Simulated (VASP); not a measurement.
Here is a VASP 6.6.1 calculation.

INCAR

```
PREC = Accurate
ENCUT = 520
EDIFF = 1E-8
ISMEAR = -1
SIGMA = 0.05
LREAL = F
LASPH = T
NELM = 100
ALGO = Normal
ISIF = 2
LWAVE = F
LCHARG = F
GGA = PS
LEFG = T
NBANDS = 25
```

The input KPOINTS:

```
regular mesh
0
Gamma
  7 7 10
```

Contents of POSCAR:

```
ZrTi2
1.0
    4.7244142807      0.0000000000      0.0000000000
   -2.3622071403      4.0914627851      0.0000000000
    0.0000000000      0.0000000000      3.0034453200
Zr Ti
1 2
Direct
    0.0000000000      0.0000000000      0.0000000000
    0.6066666667      0.2133333333      0.5000000000
    0.3933333333      0.7866666667      0.5000000000
```

Potentials or basis: VASP PAW PBE potentials, release 64 (Zr_sv, Ti_sv).

Run with:

```console
$ cat potpaw_PBE.64/Zr_sv/POTCAR potpaw_PBE.64/Ti_sv/POTCAR > POTCAR
$ mpirun -np 1 vasp_std > vasp.out
```

Question: Predict the band gap on the k mesh.

Answer: Zero (bands 18 and 19 overlap by 0.56 eV).

Question: Predict the largest force.

Answer: 11.462 eV/Å.

Question: What does it give for the pressure?

Answer: 17.8 GPa.

Electric field gradients, principal values (V/Å²):
| atom | least | middle | greatest (by size) |
| --- | --- | --- | --- |
| 1 Zr | -42.725 | -47.700 | 90.425 |
| 2 Ti | -14.377 | -39.148 | 53.526 |
| 3 Ti | -14.377 | -39.148 | 53.526 |

Caveat: the cell differs from its parent crystal (shortest bond scaled by 0.64); atoms lie so close that the PAW spheres overlap strongly, which falsifies energies and pressures; the cell stands under pressure; without QUAD_EFG the Cq values of the log hold for a quadrupole moment of 1 mb, not for the nuclei; the PAW data sets were made with another functional, which shifts forces and pressure a little.

Time and hardware: the VASP run behind this (3 atoms in its input) needed 3.4 min (wall time) on one MPI rank of Intel Xeon 8259CL. The host was shared with other jobs, which can slow a run.
